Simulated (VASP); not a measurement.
# MgAu (Pm-3m) in VASP: further runs, part 2 of 2

VASP 6.6.1. Earlier steps stand in the parts before.

### 3 Relaxation of the atoms, r2SCAN

This run uses another cell than the first one, of 18.56 Å³/atom.

POSCAR reads:

```
MgAu
1.0
    3.3357820200      0.0000000000      0.0000000000
    0.0000000000      3.3357820200      0.0000000000
    0.0000000000      0.0000000000      3.3357820200
Mg Au
1 1
Direct
    0.5000000000      0.5000000000      0.5000000000
    0.0000000000      0.0000000000      0.0000000000
```

INCAR.step1 reads:

```
ALGO = Normal
EDIFF = 1E-5
EDIFFG = -0.01
ENCUT = 580
GGA = PE
GGA_COMPAT = F
IBRION = 2
ISMEAR = -1
LASPH = T
LCHARG = F
LREAL = F
LWAVE = T
NELM = 120
NELMIN = 4
NSW = 100
PREC = Accurate
SIGMA = 0.1
```

INCAR.step2 reads:

```
ALGO = Normal
EDIFF = 1E-7
EDIFFG = -0.01
ENCUT = 580
GGA_COMPAT = F
IBRION = 2
ISIF = 2
ISMEAR = -1
ISTART = 1
LASPH = T
LCHARG = F
LMIXTAU = T
LREAL = F
LWAVE = F
METAGGA = R2SCAN
NELM = 120
NELMIN = 4
NSW = 50
PREC = Accurate
SIGMA = 0.1
```

KPOINTS reads:

```
k-points
0
Gamma
  10 10 10
```

Potentials or basis: VASP PAW PBE potentials, release 64 (Mg, Au).

Run with:

```console
$ cat potpaw_PBE.64/Mg/POTCAR potpaw_PBE.64/Au/POTCAR > POTCAR
$ cp INCAR.step1 INCAR
$ mpirun -np 1 vasp_std > vasp.out
$ cp INCAR.step2 INCAR
$ mpirun -np 1 vasp_std > vasp.out
```

OUTCAR:

```text
EDIFF = 1E-7
   EDIFFG = -0.01
   ENCUT = 580
   IBRION = 2
   ISIF = 2
   ISMEAR = -1
   ISTART = 1
   LASPH = T
   LREAL = F
   METAGGA = R2SCAN
   NELM = 120
   NELMIN = 4
   NSW = 50
   PREC = Accurate

 ion  position               nearest neighbor table
   1  0.500  0.500  0.500-   2 2.89   2 2.89   2 2.89   2 2.89   2 2.89   2 2.89   2 2.89   2 2.89

   2  0.000  0.000  0.000-   1 2.89   1 2.89   1 2.89   1 2.89   1 2.89   1 2.89   1 2.89   1 2.89

  LATTYP: Found a simple cubic cell.
 ALAT       =     3.3357820200

  Lattice vectors:

 A1 = (   3.3357820200,   0.0000000000,   0.0000000000)
 A2 = (   0.0000000000,   3.3357820200,   0.0000000000)
 A3 = (   0.0000000000,   0.0000000000,   3.3357820200)

Analysis of symmetry for initial positions (statically):
=====================================================================
 Subroutine PRICEL returns:
 Original cell was already a primitive cell.

 Routine SETGRP: Setting up the symmetry group for a
 simple cubic supercell.

 Subroutine GETGRP returns: Found 48 space group operations
 (whereof 48 operations were pure point group operations)
 out of a pool of 48 trial point group operations.

The static configuration has the point symmetry O_h .

Analysis of symmetry for dynamics (positions and initial velocities):
=====================================================================
 Subroutine PRICEL returns:
 Original cell was already a primitive cell.

 Routine SETGRP: Setting up the symmetry group for a
 simple cubic supercell.

 Subroutine GETGRP returns: Found 48 space group operations
 (whereof 48 operations were pure point group operations)
 out of a pool of 48 trial point group operations.

The dynamic configuration has the point symmetry O_h .

 Subroutine INISYM returns: Found 48 space group operations
 (whereof 48 operations are pure point group operations),
 and found     1 'primitive' translations

----------------------------------------------------------------------------------------

                                     Primitive cell

  volume of cell :      37.1187

  direct lattice vectors                    reciprocal lattice vectors
     3.335782020  0.000000000  0.000000000     0.299779780  0.000000000  0.000000000
     0.000000000  3.335782020  0.000000000     0.000000000  0.299779780  0.000000000
     0.000000000  0.000000000  3.335782020     0.000000000  0.000000000  0.299779780

  length of vectors
     3.335782020  3.335782020  3.335782020     0.299779780  0.299779780  0.299779780

  position of ions in fractional coordinates (direct lattice)
     0.500000000  0.500000000  0.500000000
     0.000000000  0.000000000  0.000000000

  ion indices of the primitive-cell ions
   primitive index   ion index
                 1           1
                 2           2

----------------------------------------------------------------------------------------

 KPOINTS: k-points

Automatic generation of k-mesh.
 Grid dimensions read from file:
 generate k-points for:   10   10   10

 Generating k-lattice:
[... 22 lines left out ...]
  0.300000  0.000000  0.000000      6.000000
  0.400000  0.000000  0.000000      6.000000
  0.500000  0.000000  0.000000      3.000000
[... 16 lines left out ...]
  0.200000  0.100000  0.100000     24.000000
  0.300000  0.100000  0.100000     24.000000
 [... further k-points ...]
   k-points           NKPTS =     56   k-points in BZ     NKDIM =     56   number of bands    NBANDS=     10
   number of dos      NEDOS =    301   number of ions     NIONS =      2
   total plane-waves  NPLWV =  21952
   dimension x,y,z NGX =    28 NGY =   28 NGZ =   28
   dimension x,y,z NGXF=    56 NGYF=   56 NGZF=   56
   ions per type =               1   1
   NGX,Y,Z   is equivalent  to a cutoff of  13.95, 13.95, 13.95 a.u.
   NGXF,Y,Z  is equivalent  to a cutoff of  27.91, 27.91, 27.91 a.u.
 SYSTEM =  unknown system
   PREC   = accura    normal or accurate (medium, high low for compatibility)
   ISTART =      1    job   : 0-new  1-cont  2-samecut
   ICHARG =      0    charge: 1-file 2-atom 10-const
   ISPIN  =      1    spin polarized calculation?
   LNONCOLLINEAR =      F non collinear calculations
   LSORBIT =      F    spin-orbit coupling
   LASPH  =      T    aspherical Exc in radial PAW
   ENCUT  =  580.0 eV  42.63 Ry    6.53 a.u.   6.55  6.55  6.55*2*pi/ulx,y,z
   NELM   =    120;   NELMIN=  4; NELMDL=  0     # of ELM steps
   EDIFF  = 0.1E-06   stopping-criterion for ELM
   LREAL  =      F    real-space projection
   EDIFFG = -.1E-01   stopping-criterion for IOM
   NSW    =     50    number of steps for IOM
   IBRION =      2    ionic relax: 0-MD 1-quasi-New 2-CG
   NFREE  =      1    steps in history (QN), initial steepest desc. (CG)
   ISIF   =      2    stress and relaxation
   ISYM   =      2    0-nonsym 1-usesym 2-fastsym
   POTIM  = 0.5000    time-step for ionic-motion
   TEBEG  =    0.0;   TEEND  =   0.0 temperature during run
   PSTRESS=    0.0 pullay stress
   NELECT =      13.0000    total number of electrons
   NUPDOWN=      -1.0000    fix difference up-down
   EMIN   =  10.00;   EMAX   =-10.00  energy-range for DOS
   EFERMI =   0.00;   METHOD = LEGACY
   ISMEAR =    -1;   SIGMA  =   0.10  broadening in eV -4-tet -1-fermi 0-gaus
   EFERMI_NEDOS =   21; number of points for ismear=-14 and -15
   IALGO  =     38    algorithm
   IMIX   =      4    mixing-type and parameters
     AMIX     =   0.40;   BMIX     =  1.00
     AMIX_MAG =   1.60;   BMIX_MAG =  1.00
  volume/ion in A,a.u.               =      18.56       125.24
  Fermi-wavevector in a.u.,A,eV,Ry     =   1.153962  2.180673 18.117912  1.331629
  Thomas-Fermi vector in A             =   2.290602
   LORBIT       =      0    0 simple, 1 ext, 2 COOP (PROOUT), +10 PAW based schemes
   METAGGA = R2SCAN    functional components
   LHFCALC =     F    Hartree Fock is set to
   AEXX    =    0.0000 exact exchange contribution
   IVDW    =     0    specifies the selected vdW correction
   LEPSILON=     F    determine dielectric tensor
   LRPA    =     F    only Hartree local field effects (RPA)
 conjugate gradient relaxation of ions
 non-spin polarized calculation
  energy-cutoff  :      580.00
  volume of cell :       37.12
 maximum number of plane-waves:      1208
 NGX is ok and might be reduce to    28
   NGX = 13   NGY = 13   NGZ = 13

 number of electron      13.0000002 magnetization

 Free energy of the ion-electron system (eV)
  ---------------------------------------------------
  ext. energy  EPLUGINS =         0.00000000
  ---------------------------------------------------
  free energy    TOTEN  =       -55.97174669 eV

  energy without entropy =      -55.95773376  energy(sigma->0) =      -55.96474022

 E-fermi :   6.0407     XC(G=0): -11.4703

 val. band max:        5.9728659845   @ k =   0.5000   0.5000   0.3000
 cond. band min:       6.1025425092   @ k =   0.3000   0.0000   0.0000
 fundamental gap:      0.1296765247
 Fermi energy:         6.0407125620

 k-point     1 :       0.0000    0.0000    0.0000
  band No.  band energies     occupation
      1      -3.0234      2.00000
      2       0.3206      2.00000
      3       0.3206      2.00000
      4       1.9389      2.00000
      5       1.9389      2.00000
      6       1.9389      2.00000
      7      11.6202      0.00000
      8      11.6202      0.00000
      9      11.6202      0.00000
     10      15.1416      0.00000
[... 287 lines left out ...]
 k-point    24 :       0.3000    0.1000    0.1000
  band No.  band energies     occupation
      1      -1.4290      2.00000
      2       0.6099      2.00000
      3       0.9105      2.00000
      4       1.4089      2.00000
      5       1.5319      2.00000
      6       1.8545      2.00000
      7       6.4483      0.03338
      8      11.9639      0.00000
      9      11.9706      0.00000
     10      15.4421      0.00000

 [... further k-points ...]

------------------------ aborting loop because EDIFF is reached ----------------------------------------

  FORCE on cell =-STRESS in cart. coord.  units (eV):
  Direction    XX          YY          ZZ          XY          YZ          ZX
  --------------------------------------------------------------------------------------
  -------------------------------------------------------------------------------------
  Total       -1.1937335     -1.1937335     -1.1937335     -0.0000000      0.0000000     -0.0000000
  in kB      -51.5258265    -51.5258265    -51.5258265     -0.0000000      0.0000000     -0.0000000
  external PRESSURE =     -51.5258265 kB  Pullay stress =       0.0000000 kB

 VOLUME and BASIS-vectors are now :
 -----------------------------------------------------------------------------
  energy-cutoff  :      580.00
  volume of cell :       37.12
      direct lattice vectors                 reciprocal lattice vectors
     3.335782020  0.000000000  0.000000000     0.299779780  0.000000000  0.000000000
     0.000000000  3.335782020  0.000000000     0.000000000  0.299779780  0.000000000
     0.000000000  0.000000000  3.335782020     0.000000000  0.000000000  0.299779780

 POSITION                                       TOTAL-FORCE (eV/Angst)
 -----------------------------------------------------------------------------------
      1.66789      1.66789      1.66789         0.000000      0.000000      0.000000
      0.00000      0.00000      0.00000         0.000000      0.000000      0.000000
 -----------------------------------------------------------------------------------
    total drift:                               -0.000000     -0.000000     -0.000000

  FREE ENERGIE OF THE ION-ELECTRON SYSTEM (eV)
  ---------------------------------------------------
  free  energy   TOTEN  =       -55.9717466858 eV

  energy  without entropy=      -55.9577337551  energy(sigma->0) =      -55.96474022

 reached required accuracy - stopping structural energy minimisation
```

Wall time 2.4 min (1 thread of Oxide Virtual Turin-like, shared host); peak memory 0.16 GiB.

What came out:

| Quantity | Value |
| --- | --- |
| Free energy | -55.9717 eV |
| Pressure after relaxing | -5.2 GPa |
| Band gap on the k mesh | zero (an odd number of electrons rules out a gap without spin polarisation) |

Final structure:
```
Mg Au
1.0
     3.33578    0.00000    0.00000
     0.00000    3.33578    0.00000
     0.00000    0.00000    3.33578
Mg Au
1 1
Direct
  0.50000 0.50000 0.50000
  0.00000 0.00000 0.00000
```

Caveat: the relaxation stopped at its first step, so nothing moved; the PAW data sets were made with another functional, which shifts forces and pressure a little; spin-orbit coupling is left out, which moves the levels of the heavy elements.

The gap in the log of VASP goes by the Fermi energy; the results here count the filled bands.